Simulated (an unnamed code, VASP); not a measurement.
# Cross-check of I (solid I2 (Cmce)) between VASP and the unnamed code, part 2 of 2

Wanted: the spread between two codes on one cell, functional and k mesh. The cell is taken from a series of runs on this material, whose earlier steps may have relaxed, scaled, displaced or heated it; both programs get it as it stands.

VASP 6.6.1 and the unnamed code.

So far: The structure; VASP: single point, B3LYP.

### Step 3. The unnamed code: single point, B3LYP

Level of this step: the unnamed code beside VASP: Kohn-Sham DFT, plane waves, B3LYP (unnamed code).

The unnamed code runs on its PAW soft_1 files.

The same cell, functional (in two slightly different forms), mesh and smearing now go to the unnamed code.

The input, input.yaml:

```yaml
crystal:
  lattice:
    - [3.7505467424, -2.1964930304, 0.0]
    - [3.7505467424, 2.1964930304, 0.0]
    - [0.0, 0.0, 9.6257375893]
  atoms:
    - { symbol: I, position: [0.8265749158, 0.1734250842, 0.1227631169] }
    - { symbol: I, position: [0.6734250842, 0.3265749158, 0.6227631169] }
    - { symbol: I, position: [0.1734250842, 0.8265749158, 0.8772368831] }
    - { symbol: I, position: [0.3265749158, 0.6734250842, 0.3772368831] }
basis:
  ecutwfc: 420
  xc_grid: 2
hamiltonian:
  xc: b3lyp
  pseudopotentials: { kind: paw, paw: { folder: soft_1 } }
kpoints:
  mp_grid: { grid: [5, 5, 2] }
scf:
  occupations: { method: fermi_dirac, width: 0.01 }
  max_iter: 150
output:
  forces: true
  stress: true
checkpoint:
  write: "../I.b3lyp.run"
  compress: false
  write_wavefunctions: false
  write_every: 100000
```

On the command line:

```console
dft run input.yaml --threads 4 --pin off --max-ram 13189MiB --backend cpu --events-out ev --progress --plain --runs-dir out
```

Numbers of over 12 decimals in the logs are rounded to 6 here.

Log:

```text
Warning: output.stress: scf.convergence.dr2_threshold = 1e-7 eV (the SCF's general default) is looser than the 4e-10 eV advised for a printed stress (1e-10 eV for each atom of the cell: 4). What an SCF threshold leaves in a stress goes as its square root, and in the free energy as the threshold itself, and one threshold admits the most on a small cell: [figures from the program's tests cut] Set scf.convergence.dr2_threshold to 4e-10 eV or tighter. The threshold is an SCF's pass mark: one that does not reach it within its budget of iterations ends unconverged, or closes short of it on a stop that the run arms, and scf.convergence.dr2_threshold's page says what that costs each kind of run
Warning: output.stress: scf.exx.energy_threshold = 1e-6 eV is looser than the 4e-8 eV advised for a stress under a hybrid functional (1e-8 eV for each atom of the cell: 4). Every SCF of the exchange loop can meet its threshold on dr2 while the loop round them stops early: no threshold on dr2 bounds what that leaves in the stress. Set scf.exx.energy_threshold to 4e-8 eV or tighter. The threshold is the loop's pass mark: a loop that does not reach it within its budget of cycles ends unconverged, and scf.exx.energy_threshold's page has the law
Engine: dft, aarch64-unknown-linux-gnu
Pseudopotentials: kind: paw
Pseudopotential: I, paw, valence charge 17, recommended cutoff 420 eV (normal), soft_1/I.paw
Functional definition: B3LYP
  parameter a0 = 0.2
  parameter ax = 0.72
  parameter ac = 0.81
  exchange = (1 - a0 - ax)*slater_x + ax*b88_x + a0*exact_x
  correlation = (1 - ac)*vwn_rpa_c + ac*lyp_c
Crystal: 4 atoms, lattice volume = 158.595 Å³
Basis set: ecut = 420 eV, 3127 PW (Γ), exchange–correlation on 60×60×144 points (8 copies of the dense FFT grid, shifted against one another)
Bands: 41, of which v1, the nominal top of the filled ones, is band 34 counted from 1 (33 counted from 0)
Symmetry: 8 space group operations
Space group: Cmce (ITA 64), of the structure as read, at distance tolerance 5.4e-5 Å
k-points: 18 of 50
Non-local potential: I, projectors of the file, l = 0: 2, l = 1: 2, l = 2: 2, l = 3: 1
PAW form: soft (Blöchl's): semilocal exchange-correlation on the pseudo side does not see the compensation charge
PAW frozen core: I, regenerated for the run's functional, and the local potential with it (the file was generated under x = pbe(κ = 0.804, μ = 0.219515), c = pbe(β = 0.066725))
PAW one-centre angular grid: I, 590 points (default); XC on 64 Gauss nodes
Initial density: superposition of atomic densities (chi_scale 0.1, normalization cell)
Initial wavefunctions: pseudopotential atomic-orbital guess
Functional: x = 0.1 slater + 0.9 b88, c = 0.19 vwn_rpa + 0.81 lyp, warm-up for x = 0.08 slater + 0.72 b88 + 0.2 exact, c = 0.19 vwn_rpa + 0.81 lyp
iter 1 solved again at ethr=9.31e-4 eV; its pass at ethr=1.00e-1 eV (dr2=6.33e-1 eV) is discarded
SCF iter   1: F=—  HF=-30100.176891 eV  |F-HF|=—  |Δ(HF+E_count)|=         —  Δρ=2.09e-2  dr2=5.93e-1  ethr=9.31e-4  ⟨swp⟩=7.9  Hψ=4197  notcnv=0
preconditioner: auto → none  [insulator: Δε(μ)=1.264 eV  Ē_g=10.351 eV  σ=0.010 eV  W_gap=1.00  n_scr=36 (ndim 8)  ℏωp=15.6 eV  f_vac=0.034  D(μ)=0.00/eV (n_scr^D=0)]
SCF iter   2: F=—  HF=-30099.991348 eV  |F-HF|=—  |Δ(HF+E_count)|=   1.86e-1  Δρ=8.04e-3  dr2=7.31e-2  ethr=8.72e-4  ⟨swp⟩=3.5  Hψ=1670  notcnv=0  defer=4
iter 3 solved again at ethr=3.50e-6 eV; its pass at ethr=1.08e-4 eV (dr2=2.38e-3 eV) is discarded
SCF iter   3: F=—  HF=-30099.977438 eV  |F-HF|=—  |Δ(HF+E_count)|=   1.39e-2  Δρ=1.30e-3  dr2=2.38e-3  ethr=3.50e-6  ⟨swp⟩=4.5  Hψ=3665  notcnv=0  defer=26
SCF iter   4: F=—  HF=-30099.977093 eV  |F-HF|=—  |Δ(HF+E_count)|=   3.45e-4  Δρ=5.27e-4  dr2=3.11e-4  ethr=3.50e-6  ⟨swp⟩=4.4  Hψ=2172  notcnv=0  defer=10
SCF iter   5: F=-30099.977085 eV  HF=-30099.977124 eV  |F-HF|=3.91e-5  |Δ(HF+E_count)|=   3.13e-5  Δρ=1.96e-4  dr2=6.94e-5  ethr=4.57e-7  ⟨swp⟩=3.4  Hψ=1758  notcnv=0  defer=6
SCF 1 stopped early in 5 iterations: F = -30099.977085 eV  dr2 = 6.94e-5
  greatest PAW one-centre occupation: 0.999 electrons in one spin orbital (limit 2), on the I atom at site 3 (counted from 0), in its partial waves of l = 2
Initial density: handed on by an earlier stage of this run
Initial wavefunctions: those handed on with the density
Functional: x = 0.08 slater + 0.72 b88 + 0.2 exact, c = 0.19 vwn_rpa + 0.81 lyp
Frozen-core exchange: fock
SCF iter   1: F=—  HF=-30113.361823 eV  |F-HF|=—  |Δ(HF+E_count)|=         —  Δρ=2.93e-3  dr2=1.29e-2  ethr=1.02e-6  ⟨swp⟩=8.4  Hψ=3345  notcnv=0
preconditioner: auto → none  [insulator: Δε(μ)=2.092 eV  Ē_g=11.942 eV  σ=0.010 eV  W_gap=1.00  n_scr=36 (ndim 8)  ℏωp=15.6 eV  f_vac=0.052  D(μ)=0.00/eV (n_scr^D=0)]
SCF iter   2: F=—  HF=-30113.357679 eV  |F-HF|=—  |Δ(HF+E_count)|=   4.14e-3  Δρ=7.71e-4  dr2=3.98e-3  ethr=1.02e-6  ⟨swp⟩=4.1  Hψ=2479  notcnv=0
SCF iter   3: F=—  HF=-30113.373422 eV  |F-HF|=—  |Δ(HF+E_count)|=   1.57e-2  Δρ=7.09e-4  dr2=8.72e-4  ethr=1.02e-6  ⟨swp⟩=4.2  Hψ=2045  notcnv=0  defer=2
SCF iter   4: F=—  HF=-30113.373228 eV  |F-HF|=—  |Δ(HF+E_count)|=   1.94e-4  Δρ=7.93e-5  dr2=1.83e-4  ethr=8.63e-7  ⟨swp⟩=3.0  Hψ=1593  notcnv=0
SCF iter   5: F=—  HF=-30113.374005 eV  |F-HF|=—  |Δ(HF+E_count)|=   7.77e-4  Δρ=1.59e-4  dr2=4.36e-5  ethr=6.58e-9  ⟨swp⟩=4.2  Hψ=2436  notcnv=0  defer=2
SCF iter   6: F=-30113.374043 eV  HF=-30113.374045 eV  |F-HF|=1.50e-6  |Δ(HF+E_count)|=   3.97e-5  Δρ=4.68e-5  dr2=3.40e-6  ethr=6.58e-9  ⟨swp⟩=4.1  Hψ=1922  notcnv=0  defer=3
SCF 2 stopped early in 6 iterations: F = -30113.374043 eV  dr2 = 3.40e-6
  Residual-converged pass: ⟨swp⟩=4.0  Hψ=2128  notcnv=0  max |occ|·‖R‖ = 6.3e-6 eV (tolerance 6.7e-6 eV)  dr2=3.37e-6  dr2_onsite=2.15e-7  max |Δocc| = 0.0e0
hybrid outer 1: dexx = +2.078e-2 eV, tail = 1.11e-4 eV
Frozen-core exchange: fock
SCF iter   1: F=—  HF=-30113.374207 eV  |F-HF|=—  |Δ(HF+E_count)|=         —  Δρ=3.49e-5  dr2=1.41e-6  ethr=8.19e-7  ⟨swp⟩=4.4  Hψ=1536  notcnv=0
preconditioner: auto → none  [insulator: Δε(μ)=2.142 eV  Ē_g=11.965 eV  σ=0.010 eV  W_gap=1.00  n_scr=36 (ndim 8)  ℏωp=15.6 eV  f_vac=0.055  D(μ)=0.00/eV (n_scr^D=0)]
SCF iter   2: F=—  HF=-30113.374207 eV  |F-HF|=—  |Δ(HF+E_count)|=   4.16e-7  Δρ=1.50e-5  dr2=3.62e-7  ethr=1.78e-9  ⟨swp⟩=4.0  Hψ=2115  notcnv=0
SCF iter   3: F=—  HF=-30113.374208 eV  |F-HF|=—  |Δ(HF+E_count)|=   7.63e-7  Δρ=5.49e-6  dr2=5.53e-8  ethr=2.56e-10  ⟨swp⟩=4.4  Hψ=1934  notcnv=0  defer=2
SCF iter   4: F=—  HF=-30113.374208 eV  |F-HF|=—  |Δ(HF+E_count)|=   2.47e-8  Δρ=1.19e-6  dr2=5.87e-9  ethr=7.29e-11  ⟨swp⟩=3.2  Hψ=1853  notcnv=0  defer=1
SCF iter   5: F=-30113.374208 eV  HF=-30113.374208 eV  |F-HF|=2.58e-10  |Δ(HF+E_count)|=   2.19e-8  Δρ=6.93e-7  dr2=8.91e-10  ethr=1.99e-12  ⟨swp⟩=4.6  Hψ=2142  notcnv=0  defer=6
SCF 3 converged in 5 iterations: F = -30113.374208 eV  dr2 = 8.91e-10
  Residual-converged pass: ⟨swp⟩=3.0  Hψ=1589  notcnv=0  max |occ|·‖R‖ = 6.2e-7 eV (tolerance 6.3e-7 eV)  dr2=8.86e-10  dr2_onsite=3.68e-11  max |Δocc| = 0.0e0
  greatest PAW one-centre occupation: 0.999 electrons in one spin orbital (limit 2), on the I atom at site 2 (counted from 0), in its partial waves of l = 2
hybrid outer 2: dexx = +1.060e-6 eV, tail = 3.40e-8 eV, Δε = 2.32e-3 eV (about 8.88e-5 eV left of the loop's levels), ΔF = 1.05e-2 eV/Å (tail 1.83e-3)
Frozen-core exchange: fock
SCF iter   1: F=—  HF=-30113.374208 eV  |F-HF|=—  |Δ(HF+E_count)|=         —  Δρ=1.60e-6  dr2=3.18e-9  ethr=2.50e-10  ⟨swp⟩=7.7  Hψ=1822  notcnv=0
preconditioner: auto → none  [insulator: Δε(μ)=2.142 eV  Ē_g=11.964 eV  σ=0.010 eV  W_gap=1.00  n_scr=36 (ndim 8)  ℏωp=15.6 eV  f_vac=0.055  D(μ)=0.00/eV (n_scr^D=0)]
SCF iter   2: F=-30113.374208 eV  HF=-30113.374208 eV  |F-HF|=3.27e-11  |Δ(HF+E_count)|=  7.71e-10  Δρ=2.84e-7  dr2=2.86e-10  ethr=4.29e-12  ⟨swp⟩=3.0  Hψ=1590  notcnv=0
SCF 4 converged in 2 iterations: F = -30113.374208 eV  dr2 = 2.86e-10
  Residual-converged pass: ⟨swp⟩=3.0  Hψ=1846  notcnv=0  max |occ|·‖R‖ = 8.0e-7 eV (tolerance 8.6e-7 eV)  dr2=2.85e-10  dr2_onsite=1.42e-11  max |Δocc| = 0.0e0
hybrid outer 3: dexx = +8.524e-10 eV, tail = 6.28e-10 eV, Δε = 3.47e-5 eV (about 8.17e-6 eV left of the loop's levels), ΔF = 1.59e-4 eV/Å (tail 2.51e-4)
hybrid SCF converged: 3 outer / 13 inner (+5 warm-up), last move |dexx| = 8.52e-10 eV, tail = 6.28e-10 eV
Stability not checked: this state was not tested for a lower state beside it, because the functional holds exact exchange (a hybrid, or Hartree-Fock), whose exchange loop this test does not read (fock_operator; see scf.lower_state_search)
Free energy (F): -30113.374208 eV
Frozen-core exchange: fock
Harris-Foulkes:  -30113.374208 eV  (|F-HF|=3.27e-11)
Internal energy: -30113.374208 eV  (E = F + TS)
E sigma→0 (E₀):  -30113.374208 eV
Fermi energy:    6.315762 eV
--- Per-component energies (eV) ---
  E_band       = -1659.686319
  E_kinetic    = 638.978626
  E_local      = -8589.752006  (includes V_loc(G=0)·N_el)
  E_nonlocal   = 444.444642
  E_hartree    = 3859.918805
  E_xc         = -353.505937
  E_vxc        = -360.996637  (∫ρ·V_xc dr)
  E_exx        = -182.491520  (= α·E_x^exact, valence–valence)
  E_paw        = -19081.923137  (= ΣΔE_a)
  E_vpaw       = -1147.205971  (= ΣTr[D̂ρ^β])
  E_aug_tail   = -0.009760  (compensation charges beyond the density's cutoff)
  E_ewald      = -6848.102231
  E_core_change = -0.931691  (= ΣΔE_core)
  E_smearing   = -0.000000  (= −TS)
  E_closure    = -0.000000  (closes the sum)
  Σ components = -30113.374208   (vs F -30113.374208, Δ=-3.64e-12)
--- Forces (eV/Å), atoms counted from 1 ---
  atom   1  I     -0.00000000    -0.18498421    -0.33844802
  atom   2  I      0.00000000     0.18498421    -0.33844802
  atom   3  I      0.00000000     0.18498421     0.33844802
  atom   4  I     -0.00000000    -0.18498421     0.33844802
  max |Σ_I F_I| component: 5.55e-17 eV/Å
--- Stress (GPa, compression-positive) ---
        2.393669       0.000000       0.000000
        0.000000       3.987361      -0.000000
        0.000000      -0.000000       3.694898
  P = ⅓ Tr σ = 3.3586 GPa (33.586 kbar)
--- Band table (eV; the first three rows and the last of 18) ---
  k-point 0: bands = [... 30 lower, 4.1545, 4.5089, 4.6766, 5.2398, 7.5355, 8.5271]
  k-point 1: bands = [... 30 lower, 4.6046, 4.6046, 5.0276, 5.0276, 7.7417, 7.7417]
  k-point 2: bands = [... 30 lower, 4.4511, 4.8266, 4.8920, 5.2182, 7.4975, 8.1726]
  k-point 17: bands = [... 30 lower, 3.9949, 3.9949, 4.1546, 4.1546, 8.0728, 8.0728]
  guard bands above this table: 5 of the run's 41 bands. The solve was not asked for them (output.publish_guard_bands: true or output.eigenvalues: true publishes all)
```

Wall time 37 s (4 threads of Arm Neoverse V1, shared host); peak memory 2.5 GiB.

The run ends at a pressure of 3.36 GPa, with forces up to 0.39 eV/Å.

### Step 4. Differences

Known differences besides the potentials themselves: exact exchange at q = 0 is treated differently, which shows on coarse meshes; VASP keeps PBE cores, the unnamed code makes them for the functional; the data sets hold 68 valence electrons in the unnamed code (on its PAW soft_1 files) and 28 in VASP; the cutoff is 420 eV in the unnamed code and 400 eV in VASP; VASP's log shows a relativistic correction to its local exchange, the unnamed code's none; VASP takes a coarser grid for exact exchange (PRECFOCK = Fast). Total energies have different zeros and are not compared.

Both answers:

```
              quantity  unnamed  VASP  difference
        pressure (GPa)    3.36   3.27       +0.09
gap on the k mesh (eV)   2.142  2.150      -0.008
```

Forces (eV/Å; atoms numbered as in POSCAR):

```csv
atom,"unnamed code x, y, z","VASP x, y, z"
I1,"0.000, -0.185, -0.338","0.000, -0.180, -0.326"
I2,"0.000, 0.185, -0.338","0.000, 0.180, -0.326"
I3,"0.000, 0.185, 0.338","0.000, 0.180, 0.326"
I4,"0.000, -0.185, 0.338","0.000, -0.180, 0.326"
```

The forces differ by 8.0 meV/Å r.m.s., which is 3.7 % of the r.m.s. force of 0.215 eV/Å (both taken over all components). A gap on the mesh is an upper bound, since the band edges may lie between its points.

### Step 5. Results

| Item | Value |
| --- | --- |
| r.m.s. force difference (single point, B3LYP) | 3.7 % of the r.m.s. force |

The r.m.s. force difference is 3.7 % of the r.m.s. force (single point, B3LYP), beyond the 3 % picked in this series as the mark of a large difference. The data sets hold unlike numbers of valence electrons (68 in the unnamed code and 28 in VASP), so part of the differences may come from the potentials. How closely two codes agree says nothing of how well the functional describes the real material.

[Lines on the potential files, build, host, timing and source positions are cut from VASP's logs without a mark.]

[Logs are printed without paths, hosts, clocks, repeated set-up lines and the standing remarks that a program may print on its own settings, such as how far it seeks lower states.]

[Hosts, paths, dates, database ids (printed as entryN), source tags and the programs' standing remarks are cut or masked in the printed files.]

[VASP runs that did not converge can be left out without a line of their own.]
